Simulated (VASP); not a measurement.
**MnO2 (Pyrolusite): X-ray absorption with a core hole**

Wanted: the near-edge structure of MnO2 (Pyrolusite). The cell has space group P4_2/mnm. The start is a cell from a database of measured crystal structures.

Program: VASP 6.6.1. Level of theory: PBE, spin-polarised from an antiferromagnetic start; plane waves and PAW (O, Mn_pv, O), in the first sound run; inputs show where later runs differ. Results are calculated unless marked as measured.

### Step 1. The starting structure

Symmetry: P4_2/mnm, No. 136, tetragonal system. The conventional cell has a = 4.398 Å, b = 4.398 Å, c = 2.873 Å, α = 90.00°, β = 90.00°, γ = 90.00°. Nearest to O lie 3 Mn at 1.88 to 1.90 Å. Nearest to Mn lie 6 O at 1.88 to 1.90 Å. Farther neighbours and most contacts between anions are not listed.

Coordinates:

```xyz
12
Lattice="4.3983 0.0000 2.8730 0.0000 4.3983 2.8730 -4.3983 0.0000 2.8730" Properties=species:S:1:pos:R:3 pbc="T T T"
O    -0.8570    0.8570    4.3095
Mn   -2.1991    2.1991    4.3095
Mn    2.1992    2.1991    4.3095
Mn    0.0000    0.0000    0.0000
Mn    0.0000    0.0000    2.8730
O    -0.8570    0.8570    1.4365
O    -1.3421    3.0562    2.8730
O    -1.3421    3.0562    5.7460
O     0.8570    3.5413    7.1825
O     0.8570    3.5413    4.3095
O    -3.0562    1.3421    2.8730
O     1.3421    1.3421    2.8730
```

### Step 2. Supercell without a hole

The cell without a hole gives, with ICORELEVEL = 1, the Kohn-Sham core levels of the initial state. It is a supercell, which puts a hole 5.3 Å from its nearest image.

Input file INCAR:

```
SYSTEM = MnO2
PREC = Accurate
ENCUT = 400
EDIFF = 1E-05
NELM = 100
ISMEAR = 0
SIGMA = 0.05
LREAL = .FALSE.
ALGO = Normal
GGA = PE
NBANDS = 68
ISPIN = 2
MAGMOM = 0 4 4 -4 -4 0 0 0 0 0 0 0
LASPH = .TRUE.
LMAXMIX = 4
LWAVE = .FALSE.
LCHARG = .FALSE.
KPAR = 2
NCORE = 4
ICORELEVEL = 1
```

Input file POSCAR:

```
MnO2
1.0
    4.3983000000      0.0000000000      2.8730000000
    0.0000000000      4.3983000000      2.8730000000
   -4.3983000000      0.0000000000      2.8730000000
O Mn O
1 4 7
Direct
    0.5551500000      0.1948500000      0.7500000000
    0.2500000000      0.5000000000      0.7500000000
    0.7500000000      0.5000000000      0.2500000000
    0.0000000000      0.0000000000      0.0000000000
    0.5000000000      0.0000000000      0.5000000000
    0.0551500000      0.1948500000      0.2500000000
    0.0000000000      0.6948500000      0.3051500000
    0.5000000000      0.6948500000      0.8051500000
    0.9448500000      0.8051500000      0.7500000000
    0.4448500000      0.8051500000      0.2500000000
    0.0000000000      0.3051500000      0.6948500000
    0.5000000000      0.3051500000      0.1948500000
```

Input file KPOINTS:

```
Automatic mesh
0
Gamma
3 3 3
0 0 0
```

PAW data sets: O, Mn_pv and O (PBE family, release 64).

Started as:

```
> mpirun -np 8 vasp_std
```

What it wrote:

```text
[banner, memory and clock lines left out]
running    8 mpi-ranks, on    1 nodes
 distrk:  each k-point on    4 cores,    2 groups
 distr:  one band on    4 cores,    1 groups

 POSCAR found type information on POSCAR O MnO
 POSCAR found :  3 types and      12 ions
 LDA part: xc-table for (Slater+PW92), standard interpolation
 POSCAR, INCAR and KPOINTS ok, starting setup
 FFT: planning ... GRIDC
 FFT: planning ... GRID_SOFT
 FFT: planning ... GRID
 WAVECAR not read
 entering main loop
       N       E                     dE             d eps       ncg     rms          rms(c)
DAV:   1     0.126264889744E+04    0.12626E+04   -0.45821E+04  2216   0.151E+03
DAV:   2     0.254026122989E+02   -0.12372E+04   -0.11167E+04  2324   0.483E+02
DAV:   3    -0.123080828842E+03   -0.14848E+03   -0.14348E+03  2260   0.183E+02
DAV:   4    -0.127459717442E+03   -0.43789E+01   -0.43559E+01  2336   0.324E+01
DAV:   5    -0.127512630119E+03   -0.52913E-01   -0.52871E-01  2372   0.381E+00    0.641E+01
DAV:   6    -0.115985760051E+03    0.11527E+02   -0.15092E+02  2668   0.103E+02    0.746E+01
DAV:   7    -0.100684221984E+03    0.15302E+02   -0.14646E+02  2248   0.110E+02    0.299E+01
DAV:   8    -0.973874257490E+02    0.32968E+01   -0.14795E+01  2324   0.234E+01    0.137E+01
DAV:   9    -0.959069041736E+02    0.14805E+01   -0.23023E+00  3000   0.145E+01    0.471E+00
DAV:  10    -0.959640651442E+02   -0.57161E-01   -0.64086E-01  2292   0.388E+00    0.287E+00
DAV:  11    -0.959552405772E+02    0.88246E-02   -0.60269E-02  2304   0.238E+00    0.140E+00
DAV:  12    -0.959511207154E+02    0.41199E-02   -0.21597E-02  2412   0.104E+00    0.737E-01
DAV:  13    -0.959496347618E+02    0.14860E-02   -0.44161E-03  2392   0.691E-01    0.477E-01
DAV:  14    -0.959489209381E+02    0.71382E-03   -0.11123E-03  2352   0.340E-01    0.221E-01
DAV:  15    -0.959486498299E+02    0.27111E-03   -0.89123E-04  2304   0.296E-01    0.116E-01
DAV:  16    -0.959486134519E+02    0.36378E-04   -0.33315E-04  2304   0.205E-01    0.446E-02
DAV:  17    -0.959486138547E+02   -0.40284E-06   -0.52336E-05  2136   0.538E-02
   1 F= -.95948614E+02 E0= -.95945801E+02  d E =-.562546E-02  mag=    -0.0000
```

It took 23 s on 8 MPI ranks of Intel Xeon Platinum 8488C (Sapphire Rapids), shared host; peak memory 1.2 GiB.

The logs omit lines about the potential files and the build; timing stands in the text.

From OUTCAR (step 2):

```text
ion  position               nearest neighbor table
   1  0.555  0.195  0.750-   4 1.88   5 1.88   2 1.90
   2  0.250  0.500  0.750-   7 1.88  12 1.88  11 1.88   8 1.88   1 1.90   9 1.90   3 2.87   3 2.87

  LATTYP: Found a body centered tetragonal cell.
 ALAT       =     6.2201355114
 C/A-ratio  =     0.9237740865

 Subroutine GETGRP returns: Found  4 space group operations
 (whereof  2 operations were pure point group operations)

The static configuration has the point symmetry C_1h.
 The point group associated with its full space group is C_2v.

 Found      8 irreducible k-points:

   k-points           NKPTS =      8   k-points in BZ     NKDIM =      8   number of bands    NBANDS=     68

   dimension x,y,z NGX =    36 NGY =   36 NGZ =   36
   dimension x,y,z NGXF=    72 NGYF=   72 NGZF=   72

   ENCUT  =  400.0 eV  29.40 Ry    5.42 a.u.   8.57  8.57  8.57*2*pi/ulx,y,z

   NELECT =     100.0000    total number of electrons

 k-points in reciprocal lattice and weights: Automatic mesh
   0.00000000  0.00000000  0.00000000       0.037
   0.33333333  0.00000000  0.00000000       0.148
   0.00000000  0.00000000  0.33333333       0.148
   0.00000000  0.33333333  0.00000000       0.148
  -0.33333333  0.33333333 -0.00000000       0.296
   0.33333333  0.33333333  0.33333333       0.074
  -0.33333333  0.33333333  0.33333333       0.074
   0.33333333  0.33333333 -0.33333333       0.074

 the core state eigenenergies are
   1-  1s   -500.5815
   2-  1s  -6418.9253  2s   -734.0905  2p   -620.3029  3s    -75.0372
   3-  1s  -6418.9259  2s   -734.0909  2p   -620.3033  3s    -75.0373
   4-  1s  -6418.9273  2s   -734.0924  2p   -620.3048  3s    -75.0380
   5-  1s  -6418.9273  2s   -734.0924  2p   -620.3048  3s    -75.0380
   6-  1s   -500.5815
   7-  1s   -500.5812
   8-  1s   -500.5812
   9-  1s   -500.5814
  10-  1s   -500.5815
  11-  1s   -500.5812
  12-  1s   -500.5812

 E-fermi :   5.3493

 spin component 1
 k-point     1 :       0.0000    0.0000    0.0000
  band No.  band energies     occupation
    ...
     47       4.2976      1.00000
     48       4.6086      1.00000
     49       4.7414      1.00000
     50       4.9094      1.00000
     51       5.1664      1.00000
     52       5.7273      0.00000
     53       6.3207      0.00000
     54       6.5063      0.00000
     55       6.5226      0.00000
     56       6.8961      0.00000
    ...

 k-point     2 :       0.3333    0.0000    0.0000
  band No.  band energies     occupation
    ...
     46       3.8195      1.00000
     47       4.1563      1.00000
     48       4.4234      1.00000
     49       4.5221      1.00000
     50       4.6177      1.00000
     51       6.3556      0.00000
     52       6.4183      0.00000
     53       6.4200      0.00000
     54       6.6300      0.00000
     55       6.9495      0.00000
    ...

 k-point     3 :       0.0000    0.0000    0.3333
  band No.  band energies     occupation
    ...
     46       4.0017      1.00000
     47       4.3435      1.00000
     48       4.3904      1.00000
     49       4.9006      1.00000
     50       4.9841      1.00000
     51       5.4673      0.00042
     52       6.0242      0.00000
     53       6.3822      0.00000
     54       6.6195      0.00000
     55       6.7199      0.00000
    ...

 k-point     4 :       0.0000    0.3333    0.0000
  band No.  band energies     occupation
    ...
     46       3.9701      1.00000
     47       3.9721      1.00000
     48       4.1999      1.00000
     49       4.3232      1.00000
     50       4.8108      1.00000
     51       6.0796      0.00000
     52       6.2916      0.00000
     53       6.3027      0.00000
     54       6.6543      0.00000
     55       6.6739      0.00000
    ...

 k-point     5 :      -0.3333    0.3333   -0.0000
  band No.  band energies     occupation
    ...
     46       3.9991      1.00000
     47       4.0700      1.00000
     48       4.1913      1.00000
     49       4.7873      1.00000
     50       4.9836      1.00000
     51       6.1925      0.00000
     52       6.3457      0.00000
     53       6.4953      0.00000
     54       6.6099      0.00000
     55       6.7916      0.00000
    ...

 k-point     6 :       0.3333    0.3333    0.3333
  band No.  band energies     occupation
    ...
     46       3.5594      1.00000
     47       3.8661      1.00000
     48       4.4022      1.00000
     49       5.1470      1.00000
     50       5.3384      0.62131
     51       5.4932      0.00002
     52       5.9487      0.00000
     53       6.0925      0.00000
     54       6.8287      0.00000
     55       6.9784      0.00000
    ...

  Total       -2.9778223     -2.9778223     -3.5142434      0.0005869     -0.0000000      0.0000000
  in kB      -42.9214160    -42.9214160    -50.6532249      0.0084591     -0.0000000      0.0000000
  external PRESSURE =     -45.4986856 kB  Pullay stress =       0.0000000 kB

  energy-cutoff  :      400.00
  volume of cell :      111.16
      direct lattice vectors                 reciprocal lattice vectors
     4.398300000  0.000000000  2.873000000     0.113680286 -0.113680286  0.174034111
     0.000000000  4.398300000  2.873000000     0.000000000  0.227360571  0.000000000
    -4.398300000  0.000000000  2.873000000    -0.113680286 -0.113680286  0.174034111

 POSITION                                       TOTAL-FORCE (eV/Angst)
 -----------------------------------------------------------------------------------
     -0.85701      0.85701      4.30950        -0.134175      0.134175      0.000000
     -2.19915      2.19915      4.30950         0.000008     -0.000008     -0.000000
      2.19915      2.19915      4.30950        -0.000005      0.000005     -0.000000
      0.00000      0.00000      0.00000        -0.000003      0.000003      0.000044
      0.00000      0.00000      2.87300        -0.000003      0.000003     -0.000044
     -0.85701      0.85701      1.43650        -0.134315      0.134315     -0.000000
     -1.34214      3.05616      2.87300         0.134349      0.134349     -0.000085
     -1.34214      3.05616      5.74600         0.134349      0.134349      0.000085
      0.85701      3.54129      7.18250         0.134173     -0.134173     -0.000000
      0.85701      3.54129      4.30950         0.134318     -0.134318     -0.000000
     -3.05616      1.34214      2.87300        -0.134349     -0.134349     -0.000085
      1.34214      1.34214      2.87300        -0.134349     -0.134349      0.000085
 -----------------------------------------------------------------------------------
    total drift:                               -0.000007      0.000007     -0.000000

  FREE ENERGIE OF THE ION-ELECTRON SYSTEM (eV)
  ---------------------------------------------------
  free  energy   TOTEN  =       -95.9486138547 eV

  energy  without entropy=      -95.9429883971  energy(sigma->0) =      -95.94580113

[... 6 further parts left out ...]
```

The magnetic state follows from one typed start and may not be the lowest. The k-mesh is coarse for a metal. These are scalar-relativistic Kohn-Sham levels of the ground state, with no core hole, so they are not binding energies. Oxides and halides of Mn are often magnetic insulators, and a metal at this level, without U or exact exchange, may be an artefact.

This step gave:

```
free energy (TOTEN)     : -95.9486 eV
energy at zero smearing : -95.9458 eV
Fermi energy            : 5.349 eV
pressure                : -4.550 GPa
```

The two shallowest core shells, for the first atom of each element alone. Core levels, by row:

```
atom  shell  level below the Fermi level (eV)
  O1     1s                             505.9
 Mn2     2p                             625.7
 Mn2     3s                             80.39
```

[end of part 1 of 3]

[Lines on the potential files, build, host, timing and source positions are cut from VASP's logs without a mark.]

[Logs are printed without paths, hosts, clocks, repeated set-up lines and the standing remarks that a program may print on its own settings, such as how far it seeks lower states.]

[Hosts, paths, dates, database ids (printed as entryN), source tags and the programs' standing remarks are cut or masked in the printed files.]
